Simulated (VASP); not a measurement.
# Hf₇C₇HO: adsorption on a surface

Hf₇C₇HO, slab, 16 atoms in the cell. RevPBE; PAW potentials Hf_pv, C, O, H (PBE set).

Crystal: HfC, Fm-3m; Vacuum (Å): 16; k-point spacing in the plane (1/Å): 0.16; Face: (1 1 0); Atomic planes: 7; Dipole correction: yes; Starting cell: bulk cell relaxed first with the same functional; Adsorbate: OH; Site: fourfold hollow; Surface cell: 1, 1; Vacuum around the gas molecule (Å): 13.

## Input

INCAR.step1:
```
SYSTEM = Hf7HC7O
PREC     = Accurate       ! precision mode
ENCUT    = 725            ! plane-wave cutoff, eV
EDIFF    = 1E-6           ! SCF threshold, eV
ISMEAR   = 0              ! smearing method
SIGMA    = 0.01           ! smearing width, eV
LREAL    = .FALSE.        ! projectors in reciprocal space
LASPH    = .TRUE.         ! aspherical terms in the spheres
ALGO     = Normal         ! electronic algorithm
NELM     = 120            ! most SCF steps
LWAVE    = .FALSE.        ! write WAVECAR
LCHARG   = .FALSE.        ! write CHGCAR
GGA      = RE             ! functional
IBRION   = 2              ! ionic algorithm
NSW      = 40             ! ionic steps
EDIFFG   = -0.01          ! ionic threshold
ISYM     = 0             
```

INCAR.step3:
```
SYSTEM = Hf7HC7O
PREC     = Accurate       ! precision mode
ENCUT    = 725            ! plane-wave cutoff, eV
EDIFF    = 1E-6           ! SCF threshold, eV
ISMEAR   = 1              ! smearing method
SIGMA    = 0.05           ! smearing width, eV
LREAL    = Auto         
LASPH    = .TRUE.         ! aspherical terms in the spheres
ALGO     = Normal         ! electronic algorithm
NELM     = 120            ! most SCF steps
LWAVE    = .FALSE.        ! write WAVECAR
LCHARG   = .FALSE.        ! write CHGCAR
GGA      = RE             ! functional
KPAR     = 4            
LVHAR    = .TRUE.       
LVACPOTAV= .TRUE.       
LDIPOL   = .TRUE.       
IDIPOL   = 3            
DIPOL    = 0.5 0.5 0.5  
AMIN     = 0.01          
```

KPOINTS.step1:
```
Automatic mesh
0
Gamma
  1 1 1
  0 0 0
```

KPOINTS.step3:
```
Automatic mesh
0
Gamma
  12 9 1
  0 0 0
```

POSCAR.step1:
```
H2O
1.0
   14.5200000000      0.0000000000      0.0000000000
    0.0000000000     14.8200000000      0.0000000000
    0.0000000000      0.0000000000     15.1200000000
O H
1 2
Direct
    0.5000000000      0.5000000000      0.4804894180
    0.5523415978      0.5000000000      0.5195105820
    0.4476584022      0.5000000000      0.5195105820
```

POSCAR.step2:
```
H
1.0
   13.7500000000      0.0000000000      0.0000000000
    0.0000000000     14.0500000000      0.0000000000
    0.0000000000      0.0000000000     14.3500000000
H
2
Direct
    0.5000000000      0.5000000000      0.4738675958
    0.5000000000      0.5000000000      0.5261324042
```

POSCAR.step3:
```
HfC
1.0
    3.2988254204      0.0000000000      0.0000000000
    0.0000000000      4.6652436495      0.0000000000
    0.0000000000      0.0000000000     25.8964762604
Hf C
7 7
Direct
    0.2500000000      0.7500000000      0.3089223383
    0.7500000000      0.2500000000      0.3726148922
    0.2500000000      0.7500000000      0.4363074461
    0.7500000001      0.2500000000      0.5000000000
    0.2500000001      0.7500000000      0.5636925539
    0.7500000001      0.2500000000      0.6273851078
    0.2500000001      0.7500000000      0.6910776617
    0.2500000000      0.2500000000      0.3089223383
    0.7500000000      0.7500000000      0.3726148922
    0.2500000000      0.2500000000      0.4363074461
    0.7500000001      0.7500000000      0.5000000000
    0.2500000001      0.2500000000      0.5636925539
    0.7500000001      0.7500000000      0.6273851078
    0.2500000001      0.2500000000      0.6910776617
```

POSCAR.step4:
```
Hf7HC7O
1.0
    3.2988254204      0.0000000000      0.0000000000
    0.0000000000      4.6652436495      0.0000000000
    0.0000000000      0.0000000000     27.3564762604
Hf C O H
7 7 1 1
Direct
    0.2500000000      0.7500000000      0.2924353240
    0.7500000000      0.2500000000      0.3527286416
    0.2500000000      0.7500000000      0.4130219592
    0.7500000001      0.2500000000      0.4733152767
    0.2500000001      0.7500000000      0.5336085942
    0.7500000001      0.2500000000      0.5939019118
    0.2500000001      0.7500000000      0.6541952293
    0.2500000000      0.2500000000      0.2924353240
    0.7500000000      0.7500000000      0.3527286416
    0.2500000000      0.2500000000      0.4130219592
    0.7500000001      0.7500000000      0.4733152767
    0.2500000001      0.2500000000      0.5336085942
    0.7500000001      0.7500000000      0.5939019118
    0.2500000001      0.2500000000      0.6541952293
   -0.2499999999      1.0000000000      0.6743001579
   -0.1439016299      1.0000000000      0.7075646760
```

Commands (each step's output is kept before the next begins):
```
cat potpaw_PBE.64/O/POTCAR potpaw_PBE.64/H/POTCAR > POTCAR
cp INCAR.step1 INCAR
cp KPOINTS.step1 KPOINTS
cp POSCAR.step1 POSCAR
mpirun -np 4 vasp_gam > vasp.out
cat potpaw_PBE.64/H/POTCAR > POTCAR
rm WAVECAR CHG
cp POSCAR.step2 POSCAR
mpirun -np 4 vasp_gam > vasp.out
cat potpaw_PBE.64/Hf_pv/POTCAR potpaw_PBE.64/C/POTCAR > POTCAR
rm WAVECAR CHG
cp INCAR.step3 INCAR
cp KPOINTS.step3 KPOINTS
cp POSCAR.step3 POSCAR
mpirun -np 4 vasp_std > vasp.out
cat potpaw_PBE.64/Hf_pv/POTCAR potpaw_PBE.64/C/POTCAR potpaw_PBE.64/O/POTCAR potpaw_PBE.64/H/POTCAR > POTCAR
rm WAVECAR CHG
cp POSCAR.step4 POSCAR
mpirun -np 4 vasp_std > vasp.out
```

## Result

- Adsorption energy (eV per adsorbate): 2.13
- Height over the top plane (Å): 0.55
- Shortest bond to the surface (Å): 2.09
- Moved sideways (Å): 0.00
- Change of the work function (eV): -0.91

The work function changes by -0.91 eV.

Limits: OH on the (110) face, one per 1×1 surface cell, energies counted from the clean slab and H₂O less half an H₂ molecule; the atoms keep their starting positions, so the number serves for convergence, not as the relaxed result.

VASP 6.6.1 took 2147 s on 4 cores (Intel Xeon 6975P-C (Granite Rapids)), a shared host.
